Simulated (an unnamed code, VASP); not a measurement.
# TiO2 (Rutile): VASP beside the unnamed code

Wanted: the spread between two codes on one cell, functional and k mesh. The cell is taken from a series of runs on this material, whose earlier steps may have relaxed, scaled, displaced or heated it; both programs get it as it stands.

Method: plane waves, with VASP 6.6.1 beside it; HSE06, in the unnamed code.

## (1) The structure

Symmetry: P4_2/mnm, No. 136, tetragonal system. The conventional cell has a = 4.592 Å, b = 4.592 Å, c = 2.957 Å, α = 90.00°, β = 90.00°, γ = 90.00°. Nearest to Ti lie 6 O at 1.95 to 1.98 Å. O has 3 Ti at 1.95 to 1.98 Å nearest. Farther neighbours and most contacts between anions are not listed.

## (2) the unnamed code: single point, HSE06

The unnamed code runs on its default PAW (the set named soft_2) files.

A single point takes one fixed geometry, so differences don't come from the geometry; what else differs is listed under the comparison.

File input.yaml:

```yaml
crystal:
  lattice:
    - [4.5922, 0.0, 0.0]
    - [0.0, 4.5922, 0.0]
    - [0.0, 0.0, 2.9574]
  atoms:
    - { symbol: Ti, position: [0.0, 0.0, 0.0] }
    - { symbol: Ti, position: [0.5, 0.5, 0.5] }
    - { symbol: O, position: [0.3047181732, 0.3047181732, 0.0] }
    - { symbol: O, position: [0.1952818268, 0.8047181732, 0.5] }
    - { symbol: O, position: [0.6952818268, 0.6952818268, 0.0] }
    - { symbol: O, position: [0.8047181732, 0.1952818268, 0.5] }
kpoints:
  mp_grid: { grid: [4, 4, 6] }
hamiltonian:
  xc: hse06
scf:
  occupations: { method: gaussian, width: 0.01 }
  n_extra_bands: 7
output:
  eigenvalues: true
  eigenstates:
    kpoints:
      - [0.0, 0.0, 0.0]
      - [0.0, -0.5, -0.5]
      - [-0.5, -0.5, 0.0]
      - [0.0, 0.0, 0.0]
      - [0.0, 0.0, 0.014120545]
      - [0.021188455, 0.005639591, 0.0]
      - [0.0, 0.0, -0.014120545]
      - [-0.021188455, -0.005639591, 0.0]
```

Started as:

```console
> dft run input.yaml --threads 16 --pin off --max-ram 61440MiB --backend cuda --events-out ev --progress --plain --runs-dir out
```

Numbers of over 12 decimals in the logs are rounded to 6 here.

Log:

```text
scf.n_extra_bands = 7 over 24 filled bands (N_el = 48.0): the run solves 31 bands
Engine: dft, aarch64-unknown-linux-gnu
Pseudopotentials: kind: paw
Pseudopotential: Ti, paw, valence charge 12, recommended cutoff 420 eV (normal), Ti.paw
Pseudopotential: O, paw, valence charge 6, recommended cutoff 420 eV (normal), O.paw
Functional definition: HSE06
  parameter a = 0.25
  parameter omega = 0.11/bohr
  exchange = pbe_x - a*pbe_x_sr(omega) + a*exact_x_sr(omega)
  correlation = pbe_c
device memory: the entry about to start is reckoned to put 0.8 GiB on a device that reports 182.5 GiB free
GPU FFT provider: cuFFT
GPU libraries: cuBLAS 13.8.1, cuFFT 12.4.0, cuSOLVER 12.3.2
GPU matrix products: emulated (plane waves: as basis.precision tells), large ones in fixed point in workspaces of 1.00 GiB
Crystal: 6 atoms, lattice volume = 62.367 Å³
Basis set: ecut = 420 eV, 1217 PW (Γ)
Bands: 31, of which v1, the nominal top of the filled ones, is band 24 counted from 1 (23 counted from 0)
Symmetry: 16 space group operations
Space group: P42/mnm (ITA 136), of the structure as read, at distance tolerance 4.0e-5 Å
k-points: 24 of 96
Non-local potential: Ti, projectors of the file, l = 0: 3, l = 1: 2, l = 2: 3, l = 3: 1
Non-local potential: O, projectors of the file, l = 0: 2, l = 1: 2, l = 2: 1
PAW form: soft (Blöchl's): semilocal exchange-correlation on the pseudo side does not see the compensation charge
PAW frozen core: Ti, regenerated for the run's functional, and the local potential with it (the file was generated under x = pbe(κ = 0.804, μ = 0.219515), c = pbe(β = 0.066725))
PAW frozen core: O, regenerated for the run's functional, and the local potential with it (the file was generated under x = pbe(κ = 0.804, μ = 0.219515), c = pbe(β = 0.066725))
PAW one-centre angular grid: Ti, 590 points (default); XC on 64 Gauss nodes
PAW one-centre angular grid: O, 110 points (default); XC on 96 Gauss nodes
Initial density: superposition of atomic densities (neutral atoms: chi_scale 0, normalization atom), corrected by the library's trained network
Initial wavefunctions: pseudopotential atomic-orbital guess
GPU buffer pool allocated for 20480 grid points (all kernels)
GPU transforms: local potential and band sums: pruned to the plane-wave sphere, on 32×32×20
Functional: x = pbe(κ = 0.804, μ = 0.219515), c = pbe(β = 0.066725), warm-up for x = pbe(κ = 0.804, μ = 0.219515) + 0.25 (exact − pbe) at short range (hse, ω = 0.207870 Å⁻¹), c = pbe(β = 0.066725); HSE06 as pw.x's `hse` composes it (authors' and Libxc's form: `xc: wpbeh`)
SCF iter   1: F=—  HF=-7277.286961 eV  |F-HF|=—  |Δ(HF+E_count)|=         —  Δρ=2.09e-3  dr2=1.41e-3  ethr=1.77e-3  ⟨swp⟩=5.0  Hψ=2979  notcnv=0
preconditioner: auto → none  [insulator: Δε(μ)=1.872 eV  Ē_g=9.759 eV  σ=0.010 eV  W_gap=1.00  n_scr=18 (ndim 8)  ℏωp=26.6 eV  f_vac=0.017  D(μ)=0.00/eV (n_scr^D=0)]
SCF iter   2: F=—  HF=-7277.288593 eV  |F-HF|=—  |Δ(HF+E_count)|=   1.63e-3  Δρ=1.76e-3  dr2=1.49e-3  ethr=2.94e-6  ⟨swp⟩=4.8  Hψ=2400  notcnv=0  defer=3
SCF iter   3: F=—  HF=-7277.288649 eV  |F-HF|=—  |Δ(HF+E_count)|=   5.63e-5  Δρ=1.03e-3  dr2=5.76e-4  ethr=2.94e-6  ⟨swp⟩=4.2  Hψ=2004  notcnv=0  defer=2
SCF iter   4: F=-7277.288674 eV  HF=-7277.288720 eV  |F-HF|=4.64e-5  |Δ(HF+E_count)|=   7.12e-5  Δρ=4.85e-4  dr2=1.18e-4  ethr=1.20e-6  ⟨swp⟩=2.5  Hψ=1344  notcnv=0  defer=1
SCF 1 stopped early in 4 iterations: F = -7277.288674 eV  dr2 = 1.18e-4
  greatest PAW one-centre occupation: 0.999 electrons in one spin orbital (limit 2), on the Ti atom at site 1 (counted from 0), in its partial waves of l = 0
device memory: the entry about to start is reckoned to put 1.4 GiB (of the 1.4 GiB reckoned in all, the device holds 0.1 GiB already) on a device that reports 182.5 GiB free
GPU FFT provider: cuFFT
GPU libraries: cuBLAS 13.8.1, cuFFT 12.4.0, cuSOLVER 12.3.2
GPU matrix products: emulated (plane waves: as basis.precision tells), large ones in fixed point in workspaces of 1.00 GiB
Initial density: handed on by an earlier stage of this run
Initial wavefunctions: those handed on with the density
GPU buffer pool allocated for 20480 grid points (all kernels)
GPU transforms: local potential and band sums: pruned to the plane-wave sphere, on 32×32×20
Functional: x = pbe(κ = 0.804, μ = 0.219515) + 0.25 (exact − pbe) at short range (hse, ω = 0.207870 Å⁻¹), c = pbe(β = 0.066725); HSE06 as pw.x's `hse` composes it (authors' and Libxc's form: `xc: wpbeh`)
Exchange kernel: α = 0.2500, screened, ω = 0.2079 Å⁻¹, Wigner–Seitz truncation, v(0) = 1042.6774 eV·Å³, q-mesh 4×4×6, nearest image of the exchange supercell L = 17.74 Å, pair-density grid 30×30×20, without the augmentation charges, whose exchange is taken in its separable form by FFT convolution over the k-point mesh (sized by the pseudopotential files, 32×32×20 at the most), smooth part of the exact exchange by density-matrix convolution in up to 2.68 GiB of GPU memory as planned if the GPU has room (build and FFT work areas not counted)
Frozen-core exchange: fock
SCF iter   1: F=—  HF=-7276.090232 eV  |F-HF|=—  |Δ(HF+E_count)|=         —  Δρ=3.66e-2  dr2=1.16e0  ethr=2.45e-6  ⟨swp⟩=6.2  Hψ=3709  notcnv=0
preconditioner: auto → none  [insulator: Δε(μ)=4.267 eV  Ē_g=12.751 eV  σ=0.010 eV  W_gap=1.00  n_scr=18 (ndim 8)  ℏωp=26.6 eV  f_vac=0.018  D(μ)=0.00/eV (n_scr^D=0)]
SCF iter   2: F=—  HF=-7275.962746 eV  |F-HF|=—  |Δ(HF+E_count)|=   1.27e-1  Δρ=3.82e-2  dr2=8.93e-1  ethr=2.45e-6  ⟨swp⟩=6.1  Hψ=3666  notcnv=0
SCF iter   3: F=—  HF=-7275.780593 eV  |F-HF|=—  |Δ(HF+E_count)|=   1.82e-1  Δρ=5.11e-3  dr2=2.29e-2  ethr=2.45e-6  ⟨swp⟩=5.2  Hψ=3407  notcnv=0
SCF iter   4: F=—  HF=-7275.827005 eV  |F-HF|=—  |Δ(HF+E_count)|=   4.64e-2  Δρ=4.00e-3  dr2=1.36e-2  ethr=2.45e-6  ⟨swp⟩=5.0  Hψ=2845  notcnv=0
SCF iter   5: F=—  HF=-7275.823681 eV  |F-HF|=—  |Δ(HF+E_count)|=   3.32e-3  Δρ=8.31e-4  dr2=1.66e-4  ethr=2.45e-6  ⟨swp⟩=4.8  Hψ=2577  notcnv=0
SCF iter   6: F=-7275.824195 eV  HF=-7275.824200 eV  |F-HF|=4.86e-6  |Δ(HF+E_count)|=   5.19e-4  Δρ=2.48e-4  dr2=1.45e-5  ethr=2.67e-7  ⟨swp⟩=5.0  Hψ=2315  notcnv=0
SCF 2 stopped early in 6 iterations: F = -7275.824195 eV  dr2 = 1.45e-5
  greatest PAW one-centre occupation: 1.000 electrons in one spin orbital (limit 2), on the Ti atom at site 1 (counted from 0), in its partial waves of l = 0
hybrid outer 1: dexx = +5.388e-2 eV, tail = 1.73e-4 eV
GPU FFT provider: cuFFT
GPU libraries: cuBLAS 13.8.1, cuFFT 12.4.0, cuSOLVER 12.3.2
GPU matrix products: emulated (plane waves: as basis.precision tells), large ones in fixed point in workspaces of 1.00 GiB
GPU buffer pool allocated for 20480 grid points (all kernels)
GPU transforms: local potential and band sums: pruned to the plane-wave sphere, on 32×32×20
Exchange kernel: α = 0.2500, screened, ω = 0.2079 Å⁻¹, Wigner–Seitz truncation, v(0) = 1042.6774 eV·Å³, q-mesh 4×4×6, nearest image of the exchange supercell L = 17.74 Å, pair-density grid 30×30×20, without the augmentation charges, whose exchange is taken in its separable form by FFT convolution over the k-point mesh (sized by the pseudopotential files, 32×32×20 at the most), smooth part of the exact exchange by density-matrix convolution in up to 2.68 GiB of GPU memory as planned if the GPU has room (build and FFT work areas not counted)
Frozen-core exchange: fock
SCF iter   1: F=—  HF=-7275.822753 eV  |F-HF|=—  |Δ(HF+E_count)|=         —  Δρ=1.59e-4  dr2=1.51e-5  ethr=1.80e-6  ⟨swp⟩=5.1  Hψ=1865  notcnv=0
preconditioner: auto → none  [insulator: Δε(μ)=3.390 eV  Ē_g=11.994 eV  σ=0.010 eV  W_gap=1.00  n_scr=18 (ndim 8)  ℏωp=26.6 eV  f_vac=0.020  D(μ)=0.00/eV (n_scr^D=0)]
iter 2 solved again at ethr=6.07e-10 eV; its pass at ethr=2.80e-8 eV (dr2=2.92e-7 eV) is discarded
SCF iter   2: F=—  HF=-7275.822751 eV  |F-HF|=—  |Δ(HF+E_count)|=   2.48e-6  Δρ=3.45e-5  dr2=7.47e-7  ethr=6.07e-10  ⟨swp⟩=3.5  Hψ=3553  notcnv=0
SCF iter   3: F=-7275.822754 eV  HF=-7275.822754 eV  |F-HF|=5.14e-8  |Δ(HF+E_count)|=   3.47e-6  Δρ=1.37e-5  dr2=6.44e-8  ethr=6.07e-10  ⟨swp⟩=5.2  Hψ=2434  notcnv=0
SCF 3 converged in 3 iterations: F = -7275.822754 eV  dr2 = 6.44e-8
  greatest PAW one-centre occupation: 1.000 electrons in one spin orbital (limit 2), on the Ti atom at site 0 (counted from 0), in its partial waves of l = 0
hybrid outer 2: dexx = +3.430e-6 eV, tail = 2.07e-7 eV, Δε = 2.59e-3 eV (about 1.07e-4 eV left of the loop's levels)
device memory: the entry about to start is reckoned to put 0.4 GiB on a device that reports 182.5 GiB free
NSCF: frozen V_eff on 8 k-points
hybrid SCF converged: 2 outer / 9 inner (+4 warm-up), last move |dexx| = 3.43e-6 eV, tail = 2.07e-7 eV
Stability not checked: this state was not tested for a lower state beside it, because the functional holds exact exchange (a hybrid, or Hartree-Fock), whose exchange loop this test does not read (fock_operator; see scf.lower_state_search)
Free energy (F): -7275.822754 eV
Frozen-core exchange: fock
Harris-Foulkes:  -7275.822754 eV  (|F-HF|=5.14e-8)
Internal energy: -7275.822754 eV  (E = F + TS)
E sigma→0 (E₀):  -7275.822754 eV
Fermi energy:    9.898675 eV
--- Per-component energies (eV) ---
  E_band       = -505.199813
  E_kinetic    = 1249.699011
  E_local      = -3060.797072  (includes V_loc(G=0)·N_el)
  E_nonlocal   = 185.213201
  E_hartree    = 1160.036242
  E_xc         = -396.720383
  E_vxc        = -498.063782  (∫ρ·V_xc dr)
  E_exx        = -157.051382  (= α·E_x^exact, valence–valence)
  E_paw        = -2658.241866  (= ΣΔE_a)
  E_vpaw       = -387.241640  (= ΣTr[D̂ρ^β])
  E_aug_tail   = 0.010026  (compensation charges beyond the density's cutoff)
  E_ewald      = -3597.520016
  E_core_change = -0.450516  (= ΣΔE_core)
  E_smearing   = -0.000000  (= −TS)
  E_closure    = -0.000000  (closes the sum)
  Σ components = -7275.822754   (vs F -7275.822754, Δ=9.09e-13)
--- Band table (eV; the first three rows and the last of 24) ---
  k-point 0: bands = [... 20 lower, 7.4494, 7.7626, 7.7626, 8.2054, 11.5921, 11.9121, 12.1932, 12.2840, ... 3 higher]
  k-point 1: bands = [... 20 lower, 6.4002, 7.2257, 7.2257, 8.0204, 12.0398, 12.1496, 12.2076, 12.5994, ... 3 higher]
  k-point 2: bands = [... 20 lower, 6.0458, 6.4484, 6.4484, 7.1690, 12.1025, 12.5439, 13.0600, 13.2380, ... 3 higher]
  k-point 23: bands = [... 20 lower, 6.8443, 6.8443, 7.4544, 7.4544, 12.3687, 12.3687, 13.0632, 13.0632, ... 3 higher]
```

Run time: 5.5 s. Hardware: 1 × NVIDIA GB200 with 16 threads of Arm Neoverse V2, shared host; peak memory 1.5 GiB.

Reading the cycles: dr2 is the Hartree energy of the density residual (eV), the measure of convergence; HF is the Harris–Foulkes estimate of the energy, which meets the free energy F at convergence.

(Continued in part 2 of 2.)

[Lines on the potential files, build, host, timing and source positions are cut from VASP's logs without a mark.]

[Logs are printed without paths, hosts, clocks, repeated set-up lines and the standing remarks that a program may print on its own settings, such as how far it seeks lower states.]

[Hosts, paths, dates, database ids (printed as entryN), source tags and the programs' standing remarks are cut or masked in the printed files.]

[VASP runs that did not converge can be left out without a line of their own.]
